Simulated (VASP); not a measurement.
# YCu (Pm-3m) in VASP: single point with PBEsol

Aim: the single point of YCu with PBEsol.

Everything below comes from runs of VASP 6.6.1. Logs are shortened: lines on timing, memory, paths and dates and some standing lists are left out, and cuts for length are marked.

## (1) The crystal as given

It takes space group Pm-3m (No. 221, cubic). The conventional cell has a = 3.458 Å, b = 3.458 Å, c = 3.458 Å, α = 90.00°, β = 90.00°, γ = 90.00°. Y (site symmetry m-3m) is surrounded by 8 Cu at 2.99 Å. Cu (site symmetry m-3m) has 8 Y at 2.99 Å as nearest neighbours.

The cell comes from a database or a generator and needn't be the stable form of this composition.

## (2) Single point, PBEsol

Contents of INCAR:

```
SYSTEM = YCu
PREC     = Accurate       ! precision mode
ENCUT    = 520            ! plane-wave cutoff, eV
EDIFF    = 1E-6           ! SCF threshold, eV
ISMEAR   = -1             ! smearing method
SIGMA    = 0.1            ! smearing width, eV
LREAL    = .False.        ! projectors in reciprocal space
LASPH    = .True.         ! aspherical terms in the spheres
NELM     = 60             ! most SCF steps
ALGO     = Normal         ! electronic algorithm
ISIF     = 2              ! what is computed and relaxed
LWAVE    = .False.        ! write WAVECAR
LCHARG   = .True.         ! write CHGCAR
GGA      = PS             ! functional
LELF     = .True.         ! ELF
LVHAR    = .True.       
NBANDS   = 18             ! bands
```

Contents of KPOINTS:

```
Automatic mesh
0
Gamma
  7 7 7
  0 0 0
```

Contents of POSCAR:

```
YCu
1.0
    3.4581150000      0.0000000000      0.0000000000
    0.0000000000      3.4581150000      0.0000000000
    0.0000000000      0.0000000000      3.4581150000
Y Cu
1 1
Direct
    0.0000000000      0.0000000000      0.0000000000
    0.5000000000      0.5000000000      0.5000000000
```

Potentials or basis: VASP PAW PBE potentials, release 64 (Y_sv, Cu).

The run is started by

```sh
$ cat potpaw_PBE.64/Y_sv/POTCAR potpaw_PBE.64/Cu/POTCAR > POTCAR
$ mpirun -np 1 vasp_std > vasp.out
```

OUTCAR:

```text
SYSTEM = YCu
   PREC = Accurate
   ENCUT = 520
   EDIFF = 1E-6
   ISMEAR = -1
   LREAL = .False.
   LASPH = .True.
   NELM = 60
   ISIF = 2
   GGA = PS

 ion  position               nearest neighbor table
   1  0.000  0.000  0.000-   2 2.99   2 2.99   2 2.99   2 2.99   2 2.99   2 2.99   2 2.99   2 2.99

   2  0.500  0.500  0.500-   1 2.99   1 2.99   1 2.99   1 2.99   1 2.99   1 2.99   1 2.99   1 2.99

  LATTYP: Found a simple cubic cell.
 ALAT       =     3.4581150000

  Lattice vectors:

 A1 = (   3.4581150000,   0.0000000000,   0.0000000000)
 A2 = (   0.0000000000,   3.4581150000,   0.0000000000)
 A3 = (   0.0000000000,   0.0000000000,   3.4581150000)

Analysis of symmetry for initial positions (statically):
=====================================================================
 Subroutine PRICEL returns:
 Original cell was already a primitive cell.

 Routine SETGRP: Setting up the symmetry group for a
 simple cubic supercell.

 Subroutine GETGRP returns: Found 48 space group operations
 (whereof 48 operations were pure point group operations)
 out of a pool of 48 trial point group operations.

The static configuration has the point symmetry O_h .

Analysis of symmetry for dynamics (positions and initial velocities):
=====================================================================
 Subroutine PRICEL returns:
 Original cell was already a primitive cell.

 Routine SETGRP: Setting up the symmetry group for a
 simple cubic supercell.

 Subroutine GETGRP returns: Found 48 space group operations
 (whereof 48 operations were pure point group operations)
 out of a pool of 48 trial point group operations.

The dynamic configuration has the point symmetry O_h .

 Subroutine INISYM returns: Found 48 space group operations
 (whereof 48 operations are pure point group operations),
 and found     1 'primitive' translations

----------------------------------------------------------------------------------------

                                     Primitive cell

  volume of cell :      41.3541

  direct lattice vectors                    reciprocal lattice vectors
     3.458115000  0.000000000  0.000000000     0.289174883  0.000000000  0.000000000
     0.000000000  3.458115000  0.000000000     0.000000000  0.289174883  0.000000000
     0.000000000  0.000000000  3.458115000     0.000000000  0.000000000  0.289174883

  length of vectors
     3.458115000  3.458115000  3.458115000     0.289174883  0.289174883  0.289174883

  position of ions in fractional coordinates (direct lattice)
     0.000000000  0.000000000  0.000000000
     0.500000000  0.500000000  0.500000000

  ion indices of the primitive-cell ions
   primitive index   ion index
                 1           1
                 2           2

----------------------------------------------------------------------------------------

 KPOINTS: Automatic mesh

Automatic generation of k-mesh.
 Grid dimensions read from file:
 generate k-points for:    7    7    7

 Generating k-lattice:

  Cartesian coordinates                     Fractional coordinates (reciprocal lattice)
     0.041310698  0.000000000  0.000000000     0.142857143  0.000000000  0.000000000
     0.000000000  0.041310698  0.000000000     0.000000000  0.142857143  0.000000000
     0.000000000  0.000000000  0.041310698     0.000000000  0.000000000  0.142857143

  Length of vectors
     0.041310698  0.041310698  0.041310698

  Shift w.r.t. Gamma in fractional coordinates (k-lattice)
     0.000000000  0.000000000  0.000000000

 Subroutine IBZKPT returns following result:
 ===========================================

 Found     20 irreducible k-points:

 Following reciprocal coordinates:
            Coordinates               Weight
  0.000000  0.000000  0.000000      1.000000
  0.142857  0.000000  0.000000      6.000000
  0.285714  0.000000  0.000000      6.000000
  0.428571  0.000000  0.000000      6.000000
  0.142857  0.142857  0.000000     12.000000
  0.285714  0.142857  0.000000     24.000000
[... 12 lines left out ...]
  0.428571  0.428571  0.285714     24.000000
  0.428571  0.428571  0.428571      8.000000
   k-points           NKPTS =     20   k-points in BZ     NKDIM =     20   number of bands    NBANDS=     18
   number of dos      NEDOS =    301   number of ions     NIONS =      2
   total plane-waves  NPLWV =  21952
   dimension x,y,z NGX =    28 NGY =   28 NGZ =   28
   dimension x,y,z NGXF=    56 NGYF=   56 NGZF=   56
   ions per type =               1   1
   NGX,Y,Z   is equivalent  to a cutoff of  13.46, 13.46, 13.46 a.u.
   NGXF,Y,Z  is equivalent  to a cutoff of  26.92, 26.92, 26.92 a.u.
 SYSTEM =  YCu
   PREC   = accura    normal or accurate (medium, high low for compatibility)
   ISTART =      0    job   : 0-new  1-cont  2-samecut
   ICHARG =      2    charge: 1-file 2-atom 10-const
   ISPIN  =      1    spin polarized calculation?
   LNONCOLLINEAR =      F non collinear calculations
   LSORBIT =      F    spin-orbit coupling
   LASPH  =      T    aspherical Exc in radial PAW
   ENCUT  =  520.0 eV  38.22 Ry    6.18 a.u.   6.43  6.43  6.43*2*pi/ulx,y,z
   NELM   =     60;   NELMIN=  2; NELMDL= -5     # of ELM steps
   EDIFF  = 0.1E-05   stopping-criterion for ELM
   LREAL  =      F    real-space projection
[... 7 lines left out ...]
   TEBEG  =    0.0;   TEEND  =   0.0 temperature during run
   PSTRESS=    0.0 pullay stress
   NELECT =      22.0000    total number of electrons
   NUPDOWN=      -1.0000    fix difference up-down
   EMIN   =  10.00;   EMAX   =-10.00  energy-range for DOS
   EFERMI =   0.00;   METHOD = LEGACY
   ISMEAR =    -1;   SIGMA  =   0.10  broadening in eV -4-tet -1-fermi 0-gaus
   EFERMI_NEDOS =   21; number of points for ismear=-14 and -15
   IALGO  =     38    algorithm
   IMIX   =      4    mixing-type and parameters
     AMIX     =   0.40;   BMIX     =  1.00
     AMIX_MAG =   1.60;   BMIX_MAG =  1.00
  volume/ion in A,a.u.               =      20.68       139.54
  Fermi-wavevector in a.u.,A,eV,Ry     =   1.326507  2.506735 23.941104  1.759621
  Thomas-Fermi vector in A             =   2.455889
   LORBIT       =      0    0 simple, 1 ext, 2 COOP (PROOUT), +10 PAW based schemes
   GGA     = PS    functional components
   LHFCALC =     F    Hartree Fock is set to
   AEXX    =    0.0000 exact exchange contribution
   IVDW    =     0    specifies the selected vdW correction
   LEPSILON=     F    determine dielectric tensor
   LRPA    =     F    only Hartree local field effects (RPA)
 non-spin polarized calculation
  energy-cutoff  :      520.00
  volume of cell :       41.35
 maximum number of plane-waves:      1141
 NGX is ok and might be reduce to    28
   NGX = 13   NGY = 13   NGZ = 13

 number of electron      22.0000018 magnetization

 Free energy of the ion-electron system (eV)
  ---------------------------------------------------
  ext. energy  EPLUGINS =         0.00000000
  ---------------------------------------------------
  free energy    TOTEN  =       -11.56962999 eV

  energy without entropy =      -11.51058004  energy(sigma->0) =      -11.54010502

 E-fermi :   4.6419     XC(G=0): -10.8492

 val. band max:        4.6371672469   @ k =   0.2857   0.2857   0.1429
 cond. band min:       4.7177366572   @ k =   0.4286   0.4286   0.1429
 fundamental gap:      0.0805694103
 Fermi energy:         4.6418826414

 k-point     1 :       0.0000    0.0000    0.0000
  band No.  band energies     occupation
      1     -37.9162      2.00000
      2     -17.7399      2.00000
      3     -17.7399      2.00000
      4     -17.7399      2.00000
      5      -1.8907      2.00000
      6       1.0213      2.00000
[... 10 lines left out ...]
     17      10.6873      0.00000
     18      10.6873      0.00000

 k-point     2 :       0.1429    0.0000    0.0000
  band No.  band energies     occupation
      1     -37.9094      2.00000
      2     -17.8306      2.00000
      3     -17.7324      2.00000
      4     -17.7324      2.00000
      5      -1.5530      2.00000
      6       1.0903      2.00000
[... 10 lines left out ...]
     17      12.0328      0.00000
     18      12.0328      0.00000

 k-point     3 :       0.2857    0.0000    0.0000
  band No.  band energies     occupation
      1     -37.8942      2.00000
      2     -18.0284      2.00000
      3     -17.7155      2.00000
      4     -17.7155      2.00000
      5      -0.6249      2.00000
      6       1.2540      2.00000
[... 10 lines left out ...]
     17      13.9367      0.00000
     18      13.9367      0.00000

 k-point     4 :       0.4286    0.0000    0.0000
  band No.  band energies     occupation
      1     -37.8819      2.00000
      2     -18.1813      2.00000
      3     -17.7019      2.00000
      4     -17.7019      2.00000
      5       0.6218      2.00000
      6       1.3957      2.00000
[... 10 lines left out ...]
     17      13.7990      0.00000
     18      15.9128      0.00000

 k-point     5 :       0.1429    0.1429    0.0000
  band No.  band energies     occupation
      1     -37.9027      2.00000
      2     -17.8282      2.00000
      3     -17.8154      2.00000
      4     -17.7248      2.00000
      5      -1.2341      2.00000
      6       1.1545      2.00000
[... 10 lines left out ...]
     17      11.4576      0.00000
     18      12.9186      0.00000

 k-point     6 :       0.2857    0.1429    0.0000
  band No.  band energies     occupation
      1     -37.8876      2.00000
      2     -18.0170      2.00000
      3     -17.8016      2.00000
      4     -17.7077      2.00000
      5      -0.3740      2.00000
      6       1.2757      2.00000
[... 223 lines left out ...]
 k-point    17 :       0.2857    0.2857    0.2857
  band No.  band energies     occupation
      1     -37.8519      2.00000
      2     -17.9693      2.00000
      3     -17.9501      2.00000
      4     -17.9501      2.00000
      5       1.0838      2.00000
      6       1.4484      2.00000
[... 10 lines left out ...]
     17      13.0947      0.00000
     18      13.0947      0.00000

 k-point    18 :       0.4286    0.2857    0.2857
  band No.  band energies     occupation
      1     -37.8402      2.00000
      2     -18.0986      2.00000
      3     -17.9421      2.00000
      4     -17.9328      2.00000
      5       1.2913      2.00000
      6       1.3330      2.00000
[... 10 lines left out ...]
     17      11.6933      0.00000
     18      14.6159      0.00000

 k-point    19 :       0.4286    0.4286    0.2857
  band No.  band energies     occupation
      1     -37.8286      2.00000
      2     -18.0783      2.00000
      3     -18.0758      2.00000
      4     -17.9197      2.00000
      5       1.3203      2.00000
      6       1.3652      2.00000
[... 10 lines left out ...]
     17      11.5796      0.00000
     18      13.4449      0.00000

 k-point    20 :       0.4286    0.4286    0.4286
  band No.  band energies     occupation
      1     -37.8171      2.00000
      2     -18.0595      2.00000
      3     -18.0568      2.00000
      4     -18.0568      2.00000
      5       1.4411      2.00000
      6       1.5092      2.00000
[... 10 lines left out ...]
     17      12.3314      0.00000
     18      12.3314      0.00000

------------------------ aborting loop because EDIFF is reached ----------------------------------------

  FORCE on cell =-STRESS in cart. coord.  units (eV):
  Direction    XX          YY          ZZ          XY          YZ          ZX
  --------------------------------------------------------------------------------------
  -------------------------------------------------------------------------------------
  Total       -0.5111398     -0.5111398     -0.5111398     -0.0000000      0.0000000     -0.0000000
  in kB      -19.8030454    -19.8030454    -19.8030454     -0.0000000      0.0000000     -0.0000000
  external PRESSURE =     -19.8030454 kB  Pullay stress =       0.0000000 kB

 VOLUME and BASIS-vectors are now :
 -----------------------------------------------------------------------------
  energy-cutoff  :      520.00
  volume of cell :       41.35
      direct lattice vectors                 reciprocal lattice vectors
     3.458115000  0.000000000  0.000000000     0.289174883  0.000000000  0.000000000
     0.000000000  3.458115000  0.000000000     0.000000000  0.289174883  0.000000000
     0.000000000  0.000000000  3.458115000     0.000000000  0.000000000  0.289174883

 POSITION                                       TOTAL-FORCE (eV/Angst)
 -----------------------------------------------------------------------------------
      0.00000      0.00000      0.00000         0.000000      0.000000      0.000000
      1.72906      1.72906      1.72906         0.000000      0.000000      0.000000
 -----------------------------------------------------------------------------------
    total drift:                                0.000000      0.000000      0.000000

  FREE ENERGIE OF THE ION-ELECTRON SYSTEM (eV)
  ---------------------------------------------------
  free  energy   TOTEN  =       -11.5696299932 eV

  energy  without entropy=      -11.5105800405  energy(sigma->0) =      -11.54010502
```

It took 15 s on 1 thread of Intel Xeon 6975P-C (Granite Rapids), shared host; peak memory 0.17 GiB.

What came out:

| Quantity | Value |
| --- | --- |
| Free energy | -11.5696 eV |
| Pressure | -2.0 GPa |
| Band gap on the k mesh | none (metal or under the smearing width) |

Levels at points of the mesh, in eV from the Fermi level:
```
           k point  band 9  band 10  band 11  band 12  band 13  band 14
(0.00, 0.00, 0.00)   -2.89    -2.89     0.47     0.47     4.79     4.79
```

Caveat: the PAW data sets were made with another functional, which shifts forces and pressure a little.
